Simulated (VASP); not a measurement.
# BaMg2As2 (P-3m1) in VASP: a series of runs

Runs on BaMg2As2. Level: LDA. Tasks: single point.

Everything below comes from runs of VASP 6.6.1. Logs are shortened: lines on timing, memory, paths and dates and some standing lists are left out, and cuts for length are marked.

**1. The cell of the first run**

The structure is trigonal, space group P-3m1 (No. 164). The conventional cell has a = 4.415 Å, b = 4.415 Å, c = 7.571 Å, α = 90.00°, β = 90.00°, γ = 120.00°. Ba (site symmetry -3m) has 6 As at 3.27 Å and 6 Mg at 3.82 Å and 6 Ba at 4.42 Å within 4.5 Å. Within 3.5 Å of Mg (site symmetry 3m) lie 4 As at 2.67 to 2.68 Å and 3 Mg at 3.17 Å. As (site symmetry 3m) has 4 Mg at 2.67 to 2.68 Å and 3 Ba at 3.27 Å within 3.5 Å.

**2. Single point, LDA**

Input file INCAR:

```
  PREC = Accurate
  ENCUT = 600
  EDIFF = 1E-6
  ISMEAR = 0
  SIGMA = 0.02
  LREAL = False
  LASPH = True
  NELM = 120
  ALGO = Normal
  ISIF = 2
  LWAVE = False
  LCHARG = True
  LELF = True
  LVHAR = True
  NBANDS = 38
  GGA_COMPAT = False
```

Input file KPOINTS:

```
regular mesh
0
Gamma
  9 9 4
```

Input file POSCAR:

```
BaMg2As2
1.0
    4.4152297126      0.0000000000      0.0000000000
   -2.2076148563      3.8237010946      0.0000000000
    0.0000000000      0.0000000000      7.5705250767
Ba Mg As
1 2 2
Direct
    0.0000000000      0.0000000000      0.0000000000
    0.6666666667      0.3333333333      0.3759037374
    0.3333333333      0.6666666667      0.6240962626
    0.6666666667      0.3333333333      0.7298953751
    0.3333333333      0.6666666667      0.2701046249
```

Potentials or basis: VASP PAW LDA potentials, release 64 (Ba_sv, Mg_sv, As_d).

Run with:

```console
$ cat potpaw_LDA.64/Ba_sv/POTCAR potpaw_LDA.64/Mg_sv/POTCAR potpaw_LDA.64/As_d/POTCAR > POTCAR
$ mpirun -np 1 vasp_std > vasp.out
```

OUTCAR:

```text
PREC = Accurate
   ENCUT = 600
   EDIFF = 1E-6
   ISMEAR = 0
   LREAL = False
   LASPH = True
   NELM = 120
   ISIF = 2

 ion  position               nearest neighbor table
   1  0.000  0.000  0.000-   4 3.27   5 3.27   5 3.27   4 3.27   4 3.27   5 3.27
   2  0.667  0.333  0.376-
   3  0.333  0.667  0.624-
   4  0.667  0.333  0.730-   1 3.27   1 3.27   1 3.27
   5  0.333  0.667  0.270-   1 3.27   1 3.27   1 3.27

  LATTYP: Found a hexagonal cell.
 ALAT       =     4.4152297126
 C/A-ratio  =     1.7146390040

  Lattice vectors:

 A1 = (   4.4152297126,   0.0000000000,   0.0000000000)
 A2 = (  -2.2076148563,   3.8237010946,   0.0000000000)
 A3 = (   0.0000000000,   0.0000000000,   7.5705250767)

Analysis of symmetry for initial positions (statically):
=====================================================================
 Subroutine PRICEL returns:
 Original cell was already a primitive cell.

 Routine SETGRP: Setting up the symmetry group for a
 hexagonal supercell.

 Subroutine GETGRP returns: Found 12 space group operations
 (whereof 12 operations were pure point group operations)
 out of a pool of 24 trial point group operations.

The static configuration has the point symmetry D_3d.

Analysis of symmetry for dynamics (positions and initial velocities):
=====================================================================
 Subroutine PRICEL returns:
 Original cell was already a primitive cell.

 Routine SETGRP: Setting up the symmetry group for a
 hexagonal supercell.

 Subroutine GETGRP returns: Found 12 space group operations
 (whereof 12 operations were pure point group operations)
 out of a pool of 24 trial point group operations.

The dynamic configuration has the point symmetry D_3d.

 Subroutine INISYM returns: Found 12 space group operations
 (whereof 12 operations are pure point group operations),
 and found     1 'primitive' translations

----------------------------------------------------------------------------------------

                                     Primitive cell

  volume of cell :     127.8095

  direct lattice vectors                    reciprocal lattice vectors
     4.415229713  0.000000000  0.000000000     0.226488782  0.130763359  0.000000000
    -2.207614856  3.823701095  0.000000000     0.000000000  0.261526719  0.000000000
     0.000000000  0.000000000  7.570525077     0.000000000  0.000000000  0.132091234

  length of vectors
     4.415229713  4.415229713  7.570525077     0.261526719  0.261526719  0.132091234

  position of ions in fractional coordinates (direct lattice)
     0.000000000  0.000000000  0.000000000
     0.666666667  0.333333333  0.375903737
     0.333333333  0.666666667  0.624096263
     0.666666667  0.333333333  0.729895375
     0.333333333  0.666666667  0.270104625

  ion indices of the primitive-cell ions
   primitive index   ion index
                 1           1
                 2           2
                 3           3
                 4           4
                 5           5

----------------------------------------------------------------------------------------

 KPOINTS: regular mesh

Automatic generation of k-mesh.
 Grid dimensions read from file:
 generate k-points for:    9    9    4

 Generating k-lattice:

  Cartesian coordinates                     Fractional coordinates (reciprocal lattice)
     0.025165420  0.014529262  0.000000000     0.111111111  0.000000000  0.000000000
     0.000000000  0.029058524  0.000000000     0.000000000  0.111111111  0.000000000
     0.000000000  0.000000000  0.033022809     0.000000000  0.000000000  0.250000000

  Length of vectors
     0.029058524  0.029058524  0.033022809

  Shift w.r.t. Gamma in fractional coordinates (k-lattice)
     0.000000000  0.000000000  0.000000000

 Subroutine IBZKPT returns following result:
 ===========================================

 Found     43 irreducible k-points:

 Following reciprocal coordinates:
            Coordinates               Weight
  0.000000  0.000000  0.000000      1.000000
  0.111111 -0.000000  0.000000      6.000000
  0.222222  0.000000  0.000000      6.000000
  0.333333  0.000000  0.000000      6.000000
  0.444444  0.000000  0.000000      6.000000
  0.111111  0.111111  0.000000      6.000000
[... 16 lines left out ...]
  0.222222  0.111111  0.250000     12.000000
 -0.111111  0.333333  0.250000     12.000000
 [... further k-points ...]
   k-points           NKPTS =     43   k-points in BZ     NKDIM =     43   number of bands    NBANDS=     38
   number of dos      NEDOS =    301   number of ions     NIONS =      5
   total plane-waves  NPLWV =  77760
   dimension x,y,z NGX =    36 NGY =   36 NGZ =   60
   dimension x,y,z NGXF=    72 NGYF=   72 NGZF=  120
   ions per type =               1   2   2
   NGX,Y,Z   is equivalent  to a cutoff of  13.56, 13.56, 13.18 a.u.
   NGXF,Y,Z  is equivalent  to a cutoff of  27.11, 27.11, 26.35 a.u.
 SYSTEM =  unknown system
   PREC   = accura    normal or accurate (medium, high low for compatibility)
   ISTART =      0    job   : 0-new  1-cont  2-samecut
   ICHARG =      2    charge: 1-file 2-atom 10-const
   ISPIN  =      1    spin polarized calculation?
   LNONCOLLINEAR =      F non collinear calculations
   LSORBIT =      F    spin-orbit coupling
   LASPH  =      T    aspherical Exc in radial PAW
   ENCUT  =  600.0 eV  44.10 Ry    6.64 a.u.   8.82  8.82 15.12*2*pi/ulx,y,z
   NELM   =    120;   NELMIN=  2; NELMDL= -5     # of ELM steps
   EDIFF  = 0.1E-05   stopping-criterion for ELM
   LREAL  =      F    real-space projection
   EDIFFG = 0.1E-04   stopping-criterion for IOM
   NSW    =      0    number of steps for IOM
   IBRION =     -1    ionic relax: 0-MD 1-quasi-New 2-CG
   NFREE  =      0    steps in history (QN), initial steepest desc. (CG)
   ISIF   =      2    stress and relaxation
   ISYM   =      2    0-nonsym 1-usesym 2-fastsym
   POTIM  = 0.5000    time-step for ionic-motion
   TEBEG  =    0.0;   TEEND  =   0.0 temperature during run
   PSTRESS=    0.0 pullay stress
   NELECT =      60.0000    total number of electrons
   NUPDOWN=      -1.0000    fix difference up-down
   EMIN   =  10.00;   EMAX   =-10.00  energy-range for DOS
   EFERMI =   0.00;   METHOD = LEGACY
   ISMEAR =     0;   SIGMA  =   0.02  broadening in eV -4-tet -1-fermi 0-gaus
   EFERMI_NEDOS =   21; number of points for ismear=-14 and -15
   IALGO  =     38    algorithm
   IMIX   =      4    mixing-type and parameters
     AMIX     =   0.40;   BMIX     =  1.00
     AMIX_MAG =   1.60;   BMIX_MAG =  1.00
  volume/ion in A,a.u.               =      25.56       172.50
  Fermi-wavevector in a.u.,A,eV,Ry     =   1.272343  2.404379 22.025879  1.618856
  Thomas-Fermi vector in A             =   2.405226
   LORBIT       =      0    0 simple, 1 ext, 2 COOP (PROOUT), +10 PAW based schemes
   GGA     = CA    functional components
   LHFCALC =     F    Hartree Fock is set to
   AEXX    =    0.0000 exact exchange contribution
   IVDW    =     0    specifies the selected vdW correction
   LEPSILON=     F    determine dielectric tensor
   LRPA    =     F    only Hartree local field effects (RPA)
 non-spin polarized calculation
 Gauss-broadening in eV      SIGMA  =   0.02
  energy-cutoff  :      600.00
  volume of cell :      127.81
 maximum number of plane-waves:      4286
   NGX = 17   NGY = 17   NGZ = 31

 number of electron      59.9999945 magnetization

 Free energy of the ion-electron system (eV)
  ---------------------------------------------------
  ext. energy  EPLUGINS =         0.00000000
  ---------------------------------------------------
  free energy    TOTEN  =       -21.47839411 eV

  energy without entropy =      -21.47839411  energy(sigma->0) =      -21.47839411

 E-fermi :   2.0499     XC(G=0):  -9.5979

 val. band max:        1.9510126475   @ k =   0.0000   0.0000   0.0000
 cond. band min:       2.9381623006   @ k =   0.4444   0.0000   0.0000
 fundamental gap:      0.9871496531
 Fermi energy:         2.0499020200

 k-point     1 :       0.0000    0.0000    0.0000
  band No.  band energies     occupation
      1     -72.4281      2.00000
      2     -72.4263      2.00000
      3     -39.9336      2.00000
      4     -39.9256      2.00000
      5     -39.9256      2.00000
      6     -39.9255      2.00000
[... 30 lines left out ...]
     37       5.6560      0.00000
     38       6.9055      0.00000

 k-point     2 :       0.1111   -0.0000    0.0000
  band No.  band energies     occupation
      1     -72.4280      2.00000
      2     -72.4263      2.00000
      3     -39.9336      2.00000
      4     -39.9274      2.00000
      5     -39.9256      2.00000
      6     -39.9238      2.00000
[... 30 lines left out ...]
     37       6.0754      0.00000
     38       6.7184      0.00000

 k-point     3 :       0.2222    0.0000    0.0000
  band No.  band energies     occupation
      1     -72.4278      2.00000
      2     -72.4264      2.00000
      3     -39.9335      2.00000
      4     -39.9291      2.00000
      5     -39.9259      2.00000
      6     -39.9224      2.00000
[... 30 lines left out ...]
     37       6.4856      0.00000
     38       7.7157      0.00000

 k-point     4 :       0.3333    0.0000    0.0000
  band No.  band energies     occupation
      1     -72.4276      2.00000
      2     -72.4266      2.00000
      3     -39.9333      2.00000
      4     -39.9305      2.00000
      5     -39.9263      2.00000
      6     -39.9214      2.00000
[... 30 lines left out ...]
     37       7.1921      0.00000
     38       8.1283      0.00000
[... 703 lines left out ...]
      4     -39.9286      2.00000
      5     -39.9259      2.00000
      6     -39.9227      2.00000
[... 30 lines left out ...]
     37       6.9207      0.00000
     38       7.1749      0.00000

 k-point    23 :       0.2222    0.1111    0.2500
  band No.  band energies     occupation
      1     -72.4277      2.00000
      2     -72.4265      2.00000
      3     -39.9334      2.00000
      4     -39.9300      2.00000
      5     -39.9262      2.00000
      6     -39.9216      2.00000
[... 30 lines left out ...]
     37       7.1851      0.00000
     38       7.6786      0.00000

 k-point    24 :      -0.1111    0.3333    0.2500
  band No.  band energies     occupation
      1     -72.4277      2.00000
      2     -72.4265      2.00000
      3     -39.9334      2.00000
      4     -39.9300      2.00000
      5     -39.9262      2.00000
      6     -39.9216      2.00000
[... 30 lines left out ...]
     37       7.0649      0.00000
     38       7.7349      0.00000

 [... further k-points ...]
[... 5 lines left out ...]
  --------------------------------------------------------------------------------------
  -------------------------------------------------------------------------------------
  Total        0.2214091      0.2214091      0.2581996     -0.0000000     -0.0000000      0.0000000
  in kB        2.7755103      2.7755103      3.2367036     -0.0000000     -0.0000000      0.0000000
  external PRESSURE =       2.9292414 kB  Pullay stress =       0.0000000 kB

 VOLUME and BASIS-vectors are now :
 -----------------------------------------------------------------------------
  energy-cutoff  :      600.00
  volume of cell :      127.81
      direct lattice vectors                 reciprocal lattice vectors
     4.415229713  0.000000000  0.000000000     0.226488782  0.130763359  0.000000000
    -2.207614856  3.823701095  0.000000000     0.000000000  0.261526719  0.000000000
     0.000000000  0.000000000  7.570525077     0.000000000  0.000000000  0.132091234

 POSITION                                       TOTAL-FORCE (eV/Angst)
 -----------------------------------------------------------------------------------
      0.00000      0.00000      0.00000        -0.000000      0.000000      0.000000
      2.20761      1.27457      2.84579         0.000000      0.000000      0.001317
     -0.00000      2.54913      4.72474        -0.000000     -0.000000     -0.001317
      2.20761      1.27457      5.52569        -0.000000     -0.000000     -0.054290
     -0.00000      2.54913      2.04483        -0.000000      0.000000      0.054290
 -----------------------------------------------------------------------------------
    total drift:                                0.000000     -0.000000      0.000000

  FREE ENERGIE OF THE ION-ELECTRON SYSTEM (eV)
  ---------------------------------------------------
  free  energy   TOTEN  =       -21.4783941136 eV

  energy  without entropy=      -21.4783941136  energy(sigma->0) =      -21.47839411
```

Run time: 2.9 min. Hardware: 1 thread of Intel Xeon Platinum 8259CL at 2.50GHz (Skylake/Cascade Lake), shared host; peak memory 0.38 GiB.

What came out:

```
Free energy            : -21.4784 eV
Pressure               : 0.3 GPa
Largest force          : 0.054 eV/Å
Band gap on the k mesh : 0.99 eV (least direct gap 1.51 eV)
```

Forces in eV/Å, atoms in the order of the input:
```
Ba   0.000  0.000  0.000
Mg   0.000  0.000  0.001
Mg   0.000  0.000 -0.001
As   0.000  0.000 -0.054
As   0.000  0.000  0.054
```

Levels at points of the mesh, in eV from the valence-band top:
```csv
k point,band 28,band 29,band 30,band 31,band 32,band 33
"(0.00, 0.00, 0.00)",-0.01,0.00,0.00,1.51,2.28,2.45
"(0.00, 0.00, 0.50)",-0.68,-0.47,-0.47,1.94,2.85,2.97
```

Caveat: the cutoff is under 1.25 times the usual one of these potentials, so pressure, stress and relaxed cells hold a basis-set (Pulay) error; spin-orbit coupling is left out, which moves the levels of the heavy elements; an odd mesh through Γ misses points on the zone boundary, where band edges can lie.

**3. Single point, LDA**

Input file INCAR:

```
SYSTEM = BaMg2As2
PREC = Accurate
ENCUT = 750
EDIFF = 1E-6
ISMEAR = 0
SIGMA = 0.02
LREAL = .False.
LASPH = .True.
NELM = 120
ALGO = Normal
ISIF = 2
LWAVE = .False.
LCHARG = .False.
GGA = CA
NBANDS = 38
GGA_COMPAT = .False.
```

Input file KPOINTS:

```
Automatic mesh
0
Gamma
  9 9 4
  0 0 0
```

POSCAR is that of step 2.

Potentials or basis: VASP PAW LDA potentials, release 64 (Ba_sv, Mg_sv, As_d).

Run with:

```console
$ cat potpaw_LDA.64/Ba_sv/POTCAR potpaw_LDA.64/Mg_sv/POTCAR potpaw_LDA.64/As_d/POTCAR > POTCAR
$ mpirun -np 1 vasp_std > vasp.out
```

Wall time 2.3 min (1 thread of Intel Xeon 6975P-C (Granite Rapids), shared host); peak memory 0.48 GiB.

Results (log left out):

* Free energy: -21.4518 eV
* Pressure: 0.2 GPa
* Largest force: 0.056 eV/Å
* Band gap on the k mesh: 0.99 eV (least direct gap 1.51 eV)

Forces on the atoms (eV/Å):
```
Ba   0.000  0.000  0.000
Mg   0.000  0.000  0.001
Mg   0.000  0.000 -0.001
As   0.000  0.000 -0.056
As   0.000  0.000  0.056
```

Levels at points of the mesh, in eV from the valence-band top:
```csv
k point,band 27,band 28,band 29,band 30,band 31,band 32,band 33,band 34
"(0.00, 0.00, 0.00)",-0.98,-0.01,0.00,0.00,1.51,2.27,2.45,3.22
"(0.00, 0.00, 0.50)",-0.68,-0.68,-0.47,-0.47,1.93,2.84,2.97,2.97
```

Caveat: spin-orbit coupling is left out, which moves the levels of the heavy elements; an odd mesh through Γ misses points on the zone boundary, where band edges can lie.

**4. Single point, LDA**

Input file INCAR:

```
  PREC = Accurate
  ENCUT = 750
  EDIFF = 1E-6
  ISMEAR = 0
  SIGMA = 0.02
  LREAL = False
  LASPH = True
  NELM = 120
  ALGO = Normal
  ISIF = 2
  LWAVE = False
  LCHARG = True
  LELF = True
  LVHAR = True
  NBANDS = 38
  GGA_COMPAT = False
```

Input file KPOINTS:

```
regular mesh
0
Gamma
  9 9 4
```

POSCAR is that of step 3.

Run with:

```console
$ cat potpaw_LDA.64/Ba_sv/POTCAR potpaw_LDA.64/Mg_sv/POTCAR potpaw_LDA.64/As_d/POTCAR > POTCAR
$ mpirun -np 1 vasp_std > vasp.out
```

Run time: 6.3 min. Hardware: 1 thread of Intel Xeon Platinum 8375C at 2.90GHz (Ice Lake), shared host; peak memory 0.48 GiB.

It converged, with:

```
Free energy            : -21.4518 eV
Pressure               : 0.2 GPa
Largest force          : 0.056 eV/Å
Band gap on the k mesh : 0.99 eV (least direct gap 1.51 eV)
```

Forces in eV/Å, atoms in the order of the input:
```
Ba   0.000  0.000  0.000
Mg   0.000  0.000  0.001
Mg   0.000  0.000 -0.001
As   0.000  0.000 -0.056
As   0.000  0.000  0.056
```

Levels at points of the mesh, in eV from the valence-band top:
```tsv
k point	band 27	band 28	band 29	band 30	band 31	band 32	band 33	band 34
(0.00, 0.00, 0.00)	-0.98	-0.01	0.00	0.00	1.51	2.27	2.45	3.22
(0.00, 0.00, 0.50)	-0.68	-0.68	-0.47	-0.47	1.93	2.84	2.97	2.97
```

Caveat: spin-orbit coupling is left out, which moves the levels of the heavy elements; an odd mesh through Γ misses points on the zone boundary, where band edges can lie.
